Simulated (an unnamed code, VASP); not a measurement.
## TeMoS: VASP beside the unnamed code

Aim: how closely do two programs agree when they are given the same cell, functional and k mesh? Of the first pair: The structure shown is the start of the unnamed-code relaxation below; VASP solves that cell, so the two are compared at the walk's first step.

Program: the unnamed code. Level of theory: plane waves, with VASP 6.6.1 beside it; PBE. Results are calculated unless marked as measured.

## 1. Starting point

The cell holds 3 atoms: 1 Te, 1 Mo and 1 S. Cell: a = 3.392 Å, b = 3.392 Å, c = 30.487 Å, α = 90.0°, β = 90.0°, γ = 120.0°. Vacuum lies along c. The height across the vacuum is the one that the program set for its solve, not the one typed.

## 2. The unnamed code: relaxation, PBE

The unnamed code runs on its default PAW (the set named soft_2) files.

The two programs are compared at the cell with which this relaxation starts, whose forces are those of its first step.

Contents of input.yaml:

```yaml
crystal:
  lattice:
    - [3.39153674, 0.0, 0.0]
    - [-1.69576837, 2.93715698, 0.0]
    - [0.0, 0.0, 19.20653151]
  atoms:
    - { symbol: Te, position: [0.66666667, 0.33333333, 0.41295691] }
    - { symbol: Mo, position: [0.0, 0.0, 0.50465581] }
    - { symbol: S, position: [0.66666667, 0.33333333, 0.58704309] }
  periodic: [true, true, false]
kpoints:
  mp_grid: { grid: [9, 9, 1] }
scf:
  occupations: { method: fermi_dirac, width: 0.05 }
hamiltonian:
  xc: pbe
  pseudopotentials: { kind: paw }
output:
  forces: true
  stress: true
relax:
  f_tol: 0.02
  max_steps: 50
  cell: {}
```

Command:

```console
$ dft run input.yaml --threads 4 --pin off --max-ram 8192MiB --backend cpu --events-out ev --progress --plain --runs-dir out
```

Numbers of over 12 decimals in the logs are rounded to 6 here.

The program printed:

```text
Warning: crystal.periodic: the lattice vector that does not repeat stood 0.000° off the slab's normal, 19.207 Å along it as the deck builds it. The run solves the slab on a vector along the normal, 30.487 Å long, with every atom where it was (on the deck's vector they left 15.86 Å outside them, and the widest stretch free of ions among them is 1.76 Å). A fractional position that the run reports is one of the run's ce [...]
crystal.periodic: the lattice vector that does not repeat stood 0.000° off the slab's normal, 19.207 Å along it as the deck builds it. The run solves the slab on a vector along the normal, 30.487 Å long, with every atom where it was (on the deck's vector they left 15.86 Å outside them, and the widest stretch free of ions among them is 1.76 Å). A fractional position that the run reports is one of the run's cell, which [...]
Engine: dft, x86_64-unknown-linux-gnu
Pseudopotentials: kind: paw
Pseudopotential: Te, paw, valence charge 16, recommended cutoff 420 eV (normal), Te.paw
Pseudopotential: Mo, paw, valence charge 14, recommended cutoff 420 eV (normal), Mo.paw
Pseudopotential: S, paw, valence charge 6, recommended cutoff 420 eV (normal), S.paw
Functional definition: PBE
  parameter kappa = 0.804
  parameter beta = 0.066725
  exchange = pbe_x(kappa = kappa, mu = beta*pi^2/3)
  correlation = pbe_c(beta = beta)
Crystal: 3 atoms, lattice volume = 303.697 Å³
Basis set: ecut = 420 eV, 5957 PW (Γ), exchange–correlation on 48×48×432 points (8 copies of the dense FFT grid, shifted against one another)
Bands: 22, of which v1, the nominal top of the filled ones, is band 18 counted from 1 (17 counted from 0)
Symmetry: 6 space group operations
Space group: P3m1 (ITA 156), of the structure as read, at distance tolerance 6.7e-5 Å
k-points: 12 of 81 (time reversal used)
Non-local potential: Te, projectors of the file, l = 0: 2, l = 1: 2, l = 2: 2, l = 3: 2
Non-local potential: Mo, projectors of the file, l = 0: 3, l = 1: 2, l = 2: 2, l = 3: 1
Non-local potential: S, projectors of the file, l = 0: 2, l = 1: 2, l = 2: 2
PAW form: soft (Blöchl's): semilocal exchange-correlation on the pseudo side does not see the compensation charge
PAW one-centre angular grid: Te, 590 points (default); XC on 64 Gauss nodes
PAW one-centre angular grid: Mo, 590 points (default); XC on 64 Gauss nodes
PAW one-centre angular grid: S, 110 points (default); XC on 64 Gauss nodes
Initial density: superposition of atomic densities (neutral atoms: chi_scale 0, normalization atom), corrected by the library's trained network
Initial wavefunctions: pseudopotential atomic-orbital guess
Functional: x = pbe(κ = 0.804, μ = 0.219515), c = pbe(β = 0.066725)
SCF iter   1: F=—  HF=-12839.376261 eV  |F-HF|=—  |Δ(HF+E_count)|=         —  Δρ=2.65e-3  dr2=8.51e-2  ethr=1.77e-3  ⟨swp⟩=16.2  Hψ=2383  notcnv=0
[...]
Basis set: ecut = 420 eV, 5897 PW (Γ), exchange–correlation on 48×48×432 points (8 copies of the dense FFT grid, shifted against one another)
iter 1 solved again at ethr=3.81e-6 eV; its pass at ethr=3.10e-3 eV (dr2=1.37e-3 eV) is discarded
SCF iter   1: F=—  HF=-12839.569767 eV  |F-HF|=—  |Δ(HF+E_count)|=         —  Δρ=4.24e-4  dr2=1.48e-3  ethr=3.81e-6  ⟨swp⟩=4.1  Hψ=2399  notcnv=0
preconditioner: auto → Resta (q_TF=auto, 1.917 Å⁻¹)  ε∞=2.6  [insulator: Δε(μ)=1.016 eV  Ē_g=7.273 eV  σ=0.050 eV  W_gap=1.00  n_scr=18 (ndim 8)  ℏωp=9.1 eV  f_vac=0.757  D(μ)=0.00/eV (n_scr^D=0)  ε∞_Penn≈2.6  vacuum switching on, ρ_ref=3.8e-3 e/Å³]
SCF iter   2: F=—  HF=-12839.569594 eV  |F-HF|=—  |Δ(HF+E_count)|=   1.74e-4  Δρ=3.59e-4  dr2=1.00e-3  ethr=3.81e-6  ⟨swp⟩=2.9  Hψ=427  notcnv=0
SCF iter   3: F=—  HF=-12839.569556 eV  |F-HF|=—  |Δ(HF+E_count)|=   3.80e-5  Δρ=2.16e-4  dr2=7.29e-4  ethr=2.78e-6  ⟨swp⟩=2.6  Hψ=347  notcnv=0
SCF iter   4: F=—  HF=-12839.569500 eV  |F-HF|=—  |Δ(HF+E_count)|=   5.57e-5  Δρ=1.05e-4  dr2=6.69e-5  ethr=2.02e-6  ⟨swp⟩=1.9  Hψ=298  notcnv=0
SCF iter   5: F=—  HF=-12839.569457 eV  |F-HF|=—  |Δ(HF+E_count)|=   4.33e-5  Δρ=4.65e-5  dr2=6.72e-6  ethr=1.86e-7  ⟨swp⟩=3.0  Hψ=400  notcnv=0
SCF iter   6: F=—  HF=-12839.569457 eV  |F-HF|=—  |Δ(HF+E_count)|=   1.78e-7  Δρ=1.14e-5  dr2=5.12e-7  ethr=1.87e-8  ⟨swp⟩=3.3  Hψ=593  notcnv=0
SCF iter   7: F=-12839.569457 eV  HF=-12839.569457 eV  |F-HF|=1.42e-8  |Δ(HF+E_count)|=   6.85e-8  Δρ=3.24e-6  dr2=4.48e-8  ethr=8.33e-10  ⟨swp⟩=7.0  Hψ=1156  notcnv=0
SCF 4 converged in 7 iterations: F = -12839.569457 eV  dr2 = 4.48e-8
relax step   4: F+E_penalty+E_count = -12839.56945696 eV  Δ(F+E_penalty+E_count) = -5.551e-3 eV  max|allowed force component| = 8.187e-2 eV/Å  Δτ_max = 0.0108 Å  P = -0.076 N/m  Ω = 299.045 Å³  energy of the carried Pulay correction = +1.611e-4 eV  fix = [c, alpha, beta]  reactions: c -0.000 N/m  (7 SCF iters, dr2 threshold 3.00e-7 eV, accepted)
[...]
relax step   5: F+E_penalty+E_count = -12839.56977593 eV  Δ(F+E_penalty+E_count) = -3.190e-4 eV  max|allowed force component| = 2.634e-2 eV/Å  Δτ_max = 0.0071 Å  P = +0.050 N/m  Ω = 299.312 Å³  energy of the carried Pulay correction = +1.518e-4 eV  fix = [c, alpha, beta]  reactions: c +0.000 N/m  (7 SCF iters, dr2 threshold 3.00e-7 eV, accepted)
[...]
relax step   6: F+E_penalty+E_count = -12839.56980651 eV  Δ(F+E_penalty+E_count) = -3.058e-5 eV  max|allowed force component| = 4.900e-4 eV/Å  Δτ_max = 0.0015 Å  P = -0.001 N/m  Ω = 299.350 Å³  energy of the carried Pulay correction = +1.505e-4 eV  fix = [c, alpha, beta]  reactions: c -0.000 N/m  (5 SCF iters, dr2 threshold 4.33e-8 eV, accepted)
[...]
relax step   7: F+E_penalty+E_count = -12839.56966986 eV  Δ(F+E_penalty+E_count) = +1.366e-4 eV  max|allowed force component| = 4.619e-4 eV/Å  Δτ_max = 0.0000 Å  P = -0.001 N/m  Ω = 299.350 Å³  fix = [c, alpha, beta]  reactions: c -0.000 N/m  stress off target by 1.31e-3 N/m on what of the cell is left free  SCF on the basis re-selected at this cell (its energy is not comparable with the rows above)  (7 SCF iters)
basis re-selected at this cell: Δ(F+E_penalty+E_count) = +1.366e-4 eV, ΔP = -0.000 N/m vs the last step (what re-selecting the basis moved, of the pressure what is left beyond the Pulay correction that the steps carried, after the strain that the cell walked since its last selection, with what the two solves' SCF thresholds leave and, on support functions, any second-order correction that the steps lacked; it is no m [...]
SCF converged after 7 iterations
Free energy (F): -12839.569670 eV
Harris-Foulkes:  -12839.569670 eV  (|F-HF|=8.73e-11)
Internal energy: -12839.569667 eV  (E = F + TS)
E sigma→0 (E₀):  -12839.569668 eV
Entropy (-TS):   -0.000003 eV (-0.001 meV/atom)
Fermi energy:    -4.617436 eV
--- Per-component energies (eV) ---
  E_band       = -974.170759
  E_kinetic    = 728.677414
  E_local      = -74453.167473  (includes V_loc(G=0)·N_el)
  E_nonlocal   = -138.678347
  E_hartree    = 36919.432272
  E_xc         = -404.993440
  E_vxc        = -420.753118  (∫ρ·V_xc dr)
  E_paw        = -8464.140243  (= ΣΔE_a)
  E_vpaw       = -529.112936  (= ΣTr[D̂ρ^β])
  E_aug_tail   = -0.000135  (compensation charges beyond the density's cutoff)
  E_ewald      = 32973.300285
  E_smearing   = -0.000003  (= −TS)
  E_closure    = 0.000000  (closes the sum)
  Σ components = -12839.569670   (vs F -12839.569670, Δ=0.00e0)
--- Forces (eV/Å), atoms counted from 1 ---
  atom   1  Te     0.00000000    -0.00000000    -0.00002399
  atom   2  Mo     0.00000000     0.00000000     0.00046208
  atom   3  S     -0.00000000    -0.00000000    -0.00043744
  max |Σ_I F_I| component: 6.48e-7 eV/Å
--- 2D stress c σ (N/m, compression-positive) ---
       -0.001311       0.000000      -0.000000
        0.000000      -0.001311      -0.000000
       -0.000000      -0.000000      -0.000000
  P = ½ c Tr σ = -0.0013 N/m
--- Relaxed structure (6 steps of the walk, 5 accepted, 1 SCFs on fresh bases) ---
  F+E_penalty+E_count = -12839.56966986 eV   max|allowed force component| = 4.619e-4 eV/Å   (the final SCF, on the basis selected at the relaxed cell)
  cell:  # Å, volume = 299.3498 Å³
    - [3.367174, -9.016046817541278e-19, 0]
    - [-1.683587, 2.916058, 0]
    - [0, 0, 30.487183]
  atoms:
    - { symbol: Te, position: [0.666667, 0.333333, 0.258247] }
    - { symbol: Mo, position: [5.2103951021365715e-17, 2.4671622953265834e-17, 0.320693] }
    - { symbol: S, position: [0.666667, 0.333333, 0.368974] }
```

Wall time 8.3 s (4 threads of Intel Xeon 6975P-C (Granite Rapids), shared host); peak memory 0.66 GiB.

In the SCF lines HF is the Harris–Foulkes energy and dr2 the Hartree energy of the density residual, in eV; the loop may stop once dr2 is under the threshold and the program's other checks hold. Hψ counts applications of the Hamiltonian.

## 3. VASP: single point, PBE, start cell, pair 1

The same cell, functional, mesh and smearing now go to VASP, with its own data sets.

Lines of VASP's logs that name or quote its potential files are left out.

Contents of INCAR:

```
SYSTEM = TeMoS
PREC = Accurate
ENCUT = 400
EDIFF = 1E-06
NELM = 120
ISMEAR = -1
SIGMA = 0.05
LREAL = .FALSE.
ALGO = Normal
GGA = PE
NBANDS = 19
LASPH = .TRUE.
LORBIT = 11
LWAVE = .FALSE.
LCHARG = .FALSE.
ISIF = 2
LDIPOL = .TRUE.
IDIPOL = 3
DIPOL = 0.5 0.5 0.316
LVHAR = .TRUE.
GGA_COMPAT = .FALSE.
EFERMI = MIDGAP
NELMDL = -8
KPAR = 2
```

Contents of POSCAR:

```
TeMoS
1.0
    3.3915370000      0.0000000000      0.0000000000
   -1.6957680000      2.9371570000      0.0000000000
    0.0000000000      0.0000000000     30.4871830000
Te Mo S
1 1 1
Direct
    0.6666664134      0.3333332198      0.2601575226
    0.0000000000      0.0000000000      0.3179266513
    0.6666664134      0.3333332198      0.3698295772
```

Contents of KPOINTS:

```
Automatic mesh
0
Gamma
9 9 1
0 0 0
```

The projector-augmented-wave data sets are Te, Mo_sv and S (PBE family, release 64).

Command:

```console
$ mpirun -np 2 vasp_std
```

The program printed:

```text
[banner, memory and clock lines left out]
running    2 mpi-ranks, on    1 nodes
 distrk:  each k-point on    1 cores,    2 groups
 distr:  one band on    1 cores,    1 groups

 POSCAR found type information on POSCAR TeMoS
 POSCAR found :  3 types and       3 ions
 LDA part: xc-table for (Slater+PW92), standard interpolation
 POSCAR, INCAR and KPOINTS ok, starting setup
 FFT: planning ... GRIDC
 FFT: planning ... GRID_SOFT
 FFT: planning ... GRID
 WAVECAR not read
 entering main loop
       N       E                     dE             d eps       ncg     rms          rms(c)
DAV:   1     0.122576974923E+03    0.12258E+03   -0.11483E+04   648   0.824E+02
DAV:   2    -0.910458207235E+01   -0.13168E+03   -0.12849E+03   634   0.183E+02
DAV:   3    -0.205024208378E+02   -0.11398E+02   -0.11346E+02   649   0.491E+01
DAV:   4    -0.206807144404E+02   -0.17829E+00   -0.17793E+00   719   0.661E+00
DAV:   5    -0.206820088325E+02   -0.12944E-02   -0.12938E-02   590   0.572E-01
DAV:   6    -0.206820423915E+02   -0.33559E-04   -0.33558E-04   679   0.802E-02
DAV:   7    -0.206820426422E+02   -0.25066E-06   -0.25047E-06   593   0.670E-03
DAV:   8    -0.206820426463E+02   -0.41555E-08   -0.43509E-08   487   0.897E-04    0.179E+01
DAV:   9    -0.199268630532E+02    0.75518E+00   -0.98400E+00   526   0.180E+01    0.790E+00
DAV:  10    -0.198068705148E+02    0.11999E+00   -0.67354E+00   512   0.133E+01    0.508E+00
DAV:  11    -0.195414925030E+02    0.26538E+00   -0.14061E+00   516   0.674E+00    0.141E+00
DAV:  12    -0.195426484413E+02   -0.11559E-02   -0.58907E-02   556   0.139E+00    0.801E-01
DAV:  13    -0.195398432104E+02    0.28052E-02   -0.22717E-02   533   0.910E-01    0.313E-01
DAV:  14    -0.195392003635E+02    0.64285E-03   -0.29964E-03   542   0.326E-01    0.153E-01
[...]
DAV:  19    -0.195392978867E+02   -0.16156E-03   -0.56186E-05   512   0.313E-02    0.200E-02
DAV:  20    -0.195393520268E+02   -0.54140E-04   -0.99862E-06   545   0.164E-02    0.574E-03
DAV:  21    -0.195393910369E+02   -0.39010E-04   -0.15937E-06   438   0.623E-03    0.375E-03
DAV:  22    -0.195394230448E+02   -0.32008E-04   -0.75407E-07   448   0.326E-03    0.432E-03
DAV:  23    -0.195394391543E+02   -0.16109E-04   -0.53684E-07   433   0.279E-03    0.142E-03
DAV:  24    -0.195394454716E+02   -0.63173E-05   -0.61283E-08   343   0.104E-03    0.142E-03
DAV:  25    -0.195394519326E+02   -0.64610E-05   -0.34989E-07   392   0.197E-03    0.914E-04
DAV:  26    -0.195394526069E+02   -0.67427E-06   -0.94989E-09   328   0.529E-04
   1 F= -.19539453E+02 E0= -.19539453E+02  d E =-.201971E-06
```

(Continued in part 2 of 2.)

[Lines on the potential files, build, host, timing and source positions are cut from VASP's logs without a mark.]

[Logs are printed without paths, hosts, clocks, repeated set-up lines and the standing remarks that a program may print on its own settings, such as how far it seeks lower states.]

[Hosts, paths, dates, database ids (printed as entryN), source tags and the programs' standing remarks are cut or masked in the printed files.]

[VASP runs that did not converge can be left out without a line of their own.]
